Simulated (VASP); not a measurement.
# Sn2Ir (Fm-3m) in VASP: a series of runs, part 2 of 2

VASP 6.6.1. The steps go on from the part before.

### Step 4. Single point, PBEsol

This run uses another cell than the first one, of 20.53 Å³/atom, 1.083 times its volume.

INCAR reads:

```
PREC     = Accurate       # precision mode
ENCUT    = 520            # plane-wave cutoff, eV
EDIFF    = 1E-6           # SCF threshold, eV
ISMEAR   = 1              # smearing method
SIGMA    = 0.15           # smearing width, eV
LREAL    = F              # projectors in reciprocal space
LASPH    = T              # aspherical terms in the spheres
NELM     = 80             # most SCF steps
ALGO     = Normal         # electronic algorithm
ISIF     = 2              # what is computed and relaxed
LWAVE    = F              # write WAVECAR
LCHARG   = F              # write CHGCAR
GGA      = PS             # functional
NBANDS   = 26             # bands
```

KPOINTS reads:

```
Automatic mesh
0
Gamma
  8 8 8
```

POSCAR reads:

```
Sn2Ir
1.0
    0.0000000000      3.1345385784      3.1345385784
    3.1345385784      0.0000000000      3.1345385784
    3.1345385784      3.1345385784      0.0000000000
Sn Ir
2 1
Direct
    0.2500000000      0.2500000000      0.2500000000
    0.7500000000      0.7500000000      0.7500000000
    0.0000000000      0.0000000000      0.0000000000
```

Potentials or basis: VASP PAW PBE potentials, release 64 (Sn_d, Ir).

On the command line:

```sh
cat potpaw_PBE.64/Sn_d/POTCAR potpaw_PBE.64/Ir/POTCAR > POTCAR
mpirun -np 1 vasp_std > vasp.out
```

OUTCAR:

```text
PREC = Accurate
   ENCUT = 520
   EDIFF = 1E-6
   ISMEAR = 1
   LREAL = F
   LASPH = T
   NELM = 80
   ISIF = 2
   GGA = PS

 ion  position               nearest neighbor table
   1  0.250  0.250  0.250-   3 2.71   3 2.71   3 2.71   3 2.71   2 3.13   2 3.13   2 3.13   2 3.13
                             2 3.13   2 3.13
   2  0.750  0.750  0.750-   3 2.71   3 2.71   3 2.71   3 2.71   1 3.13   1 3.13   1 3.13   1 3.13
                             1 3.13   1 3.13
   3  0.000  0.000  0.000-   2 2.71   2 2.71   2 2.71   1 2.71   1 2.71   1 2.71   2 2.71   1 2.71

[... 893 lines left out ...]
  FORCE on cell =-STRESS in cart. coord.  units (eV):
  Direction    XX          YY          ZZ          XY          YZ          ZX
  --------------------------------------------------------------------------------------
  -------------------------------------------------------------------------------------
  Total        1.8920414      1.8920414      1.8920414     -0.0000000      0.0000000     -0.0000000
  in kB       49.2141934     49.2141934     49.2141934     -0.0000000      0.0000000     -0.0000000
  external PRESSURE =      49.2141934 kB  Pullay stress =       0.0000000 kB

 VOLUME and BASIS-vectors are now :
 -----------------------------------------------------------------------------
  energy-cutoff  :      520.00
  volume of cell :       61.60
      direct lattice vectors                 reciprocal lattice vectors
     0.000000000  3.134538578  3.134538578    -0.159513111  0.159513111  0.159513111
     3.134538578  0.000000000  3.134538578     0.159513111 -0.159513111  0.159513111
     3.134538578  3.134538578  0.000000000     0.159513111  0.159513111 -0.159513111

 POSITION                                       TOTAL-FORCE (eV/Angst)
 -----------------------------------------------------------------------------------
      1.56727      1.56727      1.56727         0.000000      0.000000      0.000000
      4.70181      4.70181      4.70181        -0.000000     -0.000000     -0.000000
      0.00000      0.00000      0.00000         0.000000     -0.000000      0.000000
 -----------------------------------------------------------------------------------
    total drift:                                0.000000      0.000000      0.000000

  FREE ENERGIE OF THE ION-ELECTRON SYSTEM (eV)
  ---------------------------------------------------
  free  energy   TOTEN  =       -19.2004839515 eV

  energy  without entropy=      -19.1966393771  energy(sigma->0) =      -19.19920243
```

OSZICAR:

```text
N       E                     dE             d eps       ncg     rms          rms(c)
DAV:   1     0.346377107187E+03    0.34638E+03   -0.18023E+04  1540   0.217E+03
DAV:   2     0.191231727982E+02   -0.32725E+03   -0.31734E+03  1508   0.511E+02
DAV:   3    -0.183315264813E+02   -0.37455E+02   -0.36931E+02  1748   0.163E+02
DAV:   4    -0.196046233903E+02   -0.12731E+01   -0.12690E+01  1710   0.328E+01
DAV:   5    -0.196398093328E+02   -0.35186E-01   -0.35183E-01  1974   0.522E+00    0.101E+01
DAV:   6    -0.193318345269E+02    0.30797E+00   -0.36702E-01  1748   0.684E+00    0.433E+00
DAV:   7    -0.192175428547E+02    0.11429E+00   -0.12190E-01  1864   0.415E+00    0.195E+00
DAV:   8    -0.192009063767E+02    0.16636E-01   -0.68476E-02  1706   0.235E+00    0.400E-01
DAV:   9    -0.192003462782E+02    0.56010E-03   -0.54186E-03  1848   0.945E-01    0.946E-02
DAV:  10    -0.192004453485E+02   -0.99070E-04   -0.35029E-04  1628   0.201E-01    0.711E-02
DAV:  11    -0.192004836775E+02   -0.38329E-04   -0.56389E-05  1818   0.687E-02    0.780E-03
DAV:  12    -0.192004839515E+02   -0.27397E-06   -0.41990E-06  1426   0.190E-02
   1 F= -.19200484E+02 E0= -.19199202E+02  d E =-.384457E-02
```

stdout:

```text
POSCAR found type information on POSCAR SnIr
 POSCAR found :  2 types and       3 ions
 scaLAPACK will be used
 -----------------------------------------------------------------------------
|                                                                             |
|                                                                             |
|     You enforced a specific xc type in the INCAR file but a different       |
|     I HOPE YOU KNOW WHAT YOU ARE DOING!                                     |
|                                                                             |
 -----------------------------------------------------------------------------

 LDA part: xc-table for (Slater+PW92), standard interpolation
 POSCAR, INCAR and KPOINTS ok, starting setup
 FFT: planning ... GRIDC
 FFT: planning ... GRID_SOFT
 FFT: planning ... GRID
 WAVECAR not read
 entering main loop
```

It took 19 s on 1 thread of Intel Xeon 6975P-C (Granite Rapids), shared host; peak memory 0.22 GiB.

Results:

- Free energy: -19.2005 eV
- Pressure: 4.9 GPa

Caveat: the PAW data sets were made with another functional, which shifts forces and pressure a little; spin-orbit coupling is left out, which moves the levels of the heavy elements.

### Step 5. Summary

```tsv
cell	gap on the mesh (eV)	pressure (GPa)
a = 4.317 Å, angles 60.0°, 3 atoms	none	20.1
a = 4.388 Å, angles 60.0°, 3 atoms	none	10.0
a = 4.433 Å, angles 60.0°, 3 atoms	none	4.9
```

Alike in all rows: task single point; level PBEsol; potentials or basis VASP PAW PBE potentials, release 64 (Sn_d, Ir); no spin polarisation; k mesh 8 × 8 × 8; cutoff (eV) 520; smearing methfessel-paxton 0.15 eV.

Caveats: the PAW data sets were made with another functional, which shifts forces and pressure a little; spin-orbit coupling is left out, which moves the levels of the heavy elements.

Total energies depend on the potentials used, so only differences within one code and one set of settings carry meaning.
